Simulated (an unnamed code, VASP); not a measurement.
# GeSe in two plane-wave programs, part 2 of 2

One calculation is typed for both programs; each brings its own data sets. How far apart do they land? Of the first pair: The structure shown is the start of the unnamed-code relaxation below; VASP solves that cell, so the two are compared at the walk's first step.

VASP 6.6.1 and the unnamed code.

So far: The starting structure; the unnamed code: relaxation, PBE; VASP: single point, PBE, start cell, pair 1.

## (3) VASP: single point, PBE, start cell, pair 1 (continued)

Level of this step: PBE; plane waves and PAW (Se, Ge_d) (VASP).

Numbers of over 12 decimals in the logs are rounded to 6 here.

Parts of OUTCAR (step 3):

```text
ion  position               nearest neighbor table
   1  0.130  0.000  0.279-   4 2.58   4 2.58   3 2.59
   2  0.630  0.500  0.354-   3 2.58   3 2.58   4 2.59
   3  0.000  0.000  0.365-   2 2.58   2 2.58   1 2.59
   4  0.500  0.500  0.269-   1 2.58   1 2.58   2 2.59

  LATTYP: Found a simple orthorhombic cell.
 ALAT       =     3.8647600000
 B/A-ratio  =     1.1791003840
 C/A-ratio  =     7.6288835529

 Subroutine GETGRP returns: Found  4 space group operations
 (whereof  2 operations were pure point group operations)

The static configuration has the point symmetry C_1h.
 The point group associated with its full space group is C_2v.

 Found     16 irreducible k-points:

   k-points           NKPTS =     16   k-points in BZ     NKDIM =     16   number of bands    NBANDS=     26

   dimension x,y,z NGX =    30 NGY =   28 NGZ =  196
   dimension x,y,z NGXF=    60 NGYF=   56 NGZF=  392

   ENCUT  =  410.0 eV  30.13 Ry    5.49 a.u.   7.52  6.38 48.68*2*pi/ulx,y,z

   NELECT =      40.0000    total number of electrons

 k-points in reciprocal lattice and weights: Automatic mesh
   0.00000000  0.00000000  0.00000000       0.024
   0.16666667  0.00000000  0.00000000       0.048
   0.33333333  0.00000000  0.00000000       0.048
   0.50000000  0.00000000  0.00000000       0.024
   0.00000000  0.14285714  0.00000000       0.048
   0.16666667  0.14285714  0.00000000       0.095
   0.33333333  0.14285714  0.00000000       0.095
   0.50000000  0.14285714  0.00000000       0.048
   0.00000000  0.28571429  0.00000000       0.048
[...]
0.33333333  0.42857143  0.00000000       0.095
   0.50000000  0.42857143  0.00000000       0.048

 dipolmoment           0.000000      0.000000      0.000002 electrons x Angstroem

 average (electrostatic) potential at core
       1 -61.1700       2 -61.1700       3 -82.1608       4 -82.1608

 E-fermi :  -2.4936

 k-point     1 :       0.0000    0.0000    0.0000
  band No.  band energies     occupation
    ...
     16      -6.2973      2.00000
     17      -5.9013      2.00000
     18      -4.5695      2.00000
     19      -4.5363      2.00000
     20      -3.1267      1.99999
     21      -1.8675      0.00001
     22      -0.5255      0.00000
     23      -0.1333      0.00000
     24       0.8509      0.00000
     25       0.9462      0.00000
    ...

 k-point     2 :       0.1667    0.0000    0.0000
  band No.  band energies     occupation
    ...
     16      -5.8923      2.00000
     17      -5.7731      2.00000
     18      -4.5712      2.00000
     19      -4.0606      2.00000
     20      -3.5658      2.00000
     21      -1.5333      0.00000
     22      -0.6625      0.00000
     23      -0.4024      0.00000
     24       0.4837      0.00000
     25       1.0863      0.00000
    ...

 k-point     3 :       0.3333    0.0000    0.0000
  band No.  band energies     occupation
    ...
     16      -5.4253      2.00000
     17      -5.1242      2.00000
     18      -4.6670      2.00000
     19      -4.2455      2.00000
     20      -3.2527      2.00000
     21      -1.5795      0.00000
     22      -0.9072      0.00000
     23      -0.4602      0.00000
     24       0.0176      0.00000
     25       0.8689      0.00000
    ...

  Total        0.3994792      0.0793146     -0.9074089      0.0000000      0.0000000      0.0000000
  in kB        1.2326091      0.2447285     -2.7998469      0.0000000      0.0000000      0.0000000
  external PRESSURE =      -0.4408364 kB  Pullay stress =       0.0000000 kB

  energy-cutoff  :      410.00
  volume of cell :      519.25
      direct lattice vectors                 reciprocal lattice vectors
     4.556940000  0.000000000  0.000000000     0.219445505  0.000000000  0.000000000
     0.000000000  3.864760000  0.000000000     0.000000000  0.258748279  0.000000000
     0.000000000  0.000000000 29.483804000     0.000000000  0.000000000  0.033916926

 POSITION                                       TOTAL-FORCE (eV/Angst)
 -----------------------------------------------------------------------------------
      0.59240      0.00000      8.23509        -0.150858      0.000000      0.017949
      2.87087      1.93238     10.44595        -0.150858      0.000000     -0.017949
      0.00000      0.00000     10.76147         0.150858      0.000000     -0.260639
      2.27847      1.93238      7.91957         0.150858      0.000000      0.260639
 -----------------------------------------------------------------------------------
    total drift:                               -0.000400      0.000000      0.000265

  FREE ENERGIE OF THE ION-ELECTRON SYSTEM (eV)
  ---------------------------------------------------
  free  energy   TOTEN  =       -16.7614924922 eV

  energy  without entropy=      -16.7614922240  energy(sigma->0) =      -16.76149236

 vacuum level on the upper side and lower side of the slab         1.564         1.564

 total charge
# of ion       s       p       d       tot
------------------------------------------
    1        1.471   2.316   0.029   3.816
    2        1.471   2.316   0.029   3.816
    3        1.316   0.799  10.014  12.129
    4        1.316   0.799  10.014  12.129
--------------------------------------------------
tot          5.573   6.230  20.086  31.889

[... 3 further parts left out ...]
```

## (4) Side by side

Known differences besides the potentials themselves: the unnamed code cuts the interaction across the vacuum, VASP repeats the sheet with a dipole correction (LDIPOL); the data sets hold 60 valence electrons in the unnamed code (on its default PAW (the set named soft_2) files) and 40 in VASP; the cutoff is 420 eV in the unnamed code and 410 eV in VASP. Total energies have different zeros and are not compared.

Forces (eV/Å; atoms numbered as in POSCAR):

```
atom        unnamed x, y, z           VASP x, y, z
 Se1   -0.138, 0.000, 0.026   -0.151, 0.000, 0.018
 Se2  -0.138, 0.000, -0.026  -0.151, 0.000, -0.018
 Ge3   0.138, 0.000, -0.277   0.151, 0.000, -0.261
 Ge4    0.138, 0.000, 0.277    0.151, 0.000, 0.261
```

The forces differ by 10 meV/Å r.m.s., which is 7.6 % of the r.m.s. force of 0.138 eV/Å (both taken over all components). Where the cell holds vacuum, a pressure given here is an average over it and none of the material.

## (5) the unnamed code: relaxation, PBE

This run makes the geometry at which the two programs are then compared.

The structure compared here is the end of the unnamed-code relaxation.

This is the run of step 2 again, met here at its other cell.

## (6) VASP: single point, PBE, relaxed cell, pair 2

The same cell, functional, mesh and smearing now go to VASP, with its own data sets.

File INCAR:

```
SYSTEM = GeSe
PREC = Accurate
ENCUT = 410
EDIFF = 1E-06
NELM = 120
ISMEAR = -1
SIGMA = 0.05
LREAL = .FALSE.
ALGO = Normal
GGA = PE
NBANDS = 26
LORBIT = 11
LWAVE = .FALSE.
LCHARG = .FALSE.
ISIF = 2
LDIPOL = .TRUE.
IDIPOL = 3
DIPOL = 0.5 0.5 0.317
LVHAR = .TRUE.
LASPH = .TRUE.
GGA_COMPAT = .FALSE.
EFERMI = MIDGAP
NELMDL = -8
KPAR = 2
```

File POSCAR:

```
GeSe
1.0
    4.2799981158      0.0000000000      0.0000000000
    0.0000000000      3.9731771839      0.0000000000
    0.0000000000      0.0000000000     29.4838042478
Se Ge
2 2
Direct
    0.1084346514      0.0000000000      0.2726826777
    0.6084346514      0.5000000000      0.3609207624
    0.0215653486      0.0000000000      0.3578989495
    0.5215653486      0.5000000000      0.2757044906
```

File KPOINTS:

```
Automatic mesh
0
Gamma
6 7 1
0 0 0
```

The projector-augmented-wave data sets are Se and Ge_d (PBE family, release 64).

Started as:

```console
> mpirun -np 2 vasp_std
```

Log:

```text
[... set-up lines as in an earlier step ...]
 entering main loop
       N       E                     dE             d eps       ncg     rms          rms(c)
DAV:   1     0.268498893842E+03    0.26850E+03   -0.16356E+04   968   0.128E+03
DAV:   2     0.223518124098E+02   -0.24615E+03   -0.24047E+03  1146   0.261E+02
DAV:   3    -0.155512275802E+02   -0.37903E+02   -0.37800E+02  1178   0.122E+02
DAV:   4    -0.170363959753E+02   -0.14852E+01   -0.14783E+01  1004   0.293E+01
[...]
DAV:  22    -0.168406511784E+02   -0.69009E-05   -0.16349E-07   764   0.162E-03    0.267E-04
DAV:  23    -0.168406586989E+02   -0.75204E-05   -0.25976E-07   676   0.144E-03    0.194E-04
DAV:  24    -0.168406596628E+02   -0.96388E-06   -0.13796E-08   714   0.649E-04
   1 F= -.16840660E+02 E0= -.16840660E+02  d E =-.175159E-06
```

OUTCAR, selected parts (step 6):

```text
  Total       -0.0826973     -0.0862706     -0.0691402      0.0000000      0.0000000      0.0000000
  in kB       -0.2642635     -0.2756819     -0.2209411      0.0000000      0.0000000      0.0000000
  external PRESSURE =      -0.2536288 kB  Pullay stress =       0.0000000 kB

 POSITION                                       TOTAL-FORCE (eV/Angst)
 -----------------------------------------------------------------------------------
      0.46410      0.00000      8.03972        -0.010824      0.000000     -0.013288
      2.60410      1.98659     10.64132        -0.010824      0.000000      0.013288
      0.09230      0.00000     10.55222         0.010824      0.000000      0.008586
      2.23230      1.98659      8.12882         0.010824      0.000000     -0.008586
 -----------------------------------------------------------------------------------
    total drift:                                0.001505      0.000000      0.000503

  FREE ENERGIE OF THE ION-ELECTRON SYSTEM (eV)
  ---------------------------------------------------
  free  energy   TOTEN  =       -16.8406596628 eV

  energy  without entropy=      -16.8406594876  energy(sigma->0) =      -16.84065958

[... 1 part as in an earlier step ...]

[... 2 further parts left out ...]
[key lines of the parts left out:]
E-fermi :  -2.4078
```

## (7) Comparison

What differs besides the data sets and the points named for the pairs above, as far as they apply: the data sets hold 60 valence electrons in the unnamed code (on its default PAW (the set named soft_2) files) and 40 in VASP. Total energies have different zeros and are not compared.

Both answers:

```
              quantity  unnamed  VASP  difference
gap on the k mesh (eV)   1.362  1.360      +0.002
```

The largest component of a force difference here is 15 meV/Å. A gap on the mesh is an upper bound, since the band edges may lie between its points. Where the cell holds vacuum, a pressure given here is an average over it and none of the material.

## (8) What came out

| Quantity | Value |
| --- | --- |
| r.m.s. force difference (single point, PBE, start cell, pair 1) | 10 meV/Å |
| difference in gap on the k mesh (single point, PBE, relaxed cell, pair 2) | 0.0024 eV |
| r.m.s. force difference (single point, PBE, relaxed cell, pair 2) | 10 meV/Å |

**Reading.** The r.m.s. force difference is 10 meV/Å (single point, PBE, start cell, pair 1), within the 12 meV/Å picked in this series as the mark of a large difference. The data sets hold unlike numbers of valence electrons (60 in the unnamed code and 40 in VASP), so part of the differences may come from the potentials. Such differences can come from data sets, numerical settings and the points named under the comparisons, not from the functional's error against experiment.

[Lines on the potential files, build, host, timing and source positions are cut from VASP's logs without a mark.]

[Logs are printed without paths, hosts, clocks, repeated set-up lines and the standing remarks that a program may print on its own settings, such as how far it seeks lower states.]

[Hosts, paths, dates, database ids (printed as entryN), source tags and the programs' standing remarks are cut or masked in the printed files.]

[VASP runs that did not converge can be left out without a line of their own.]
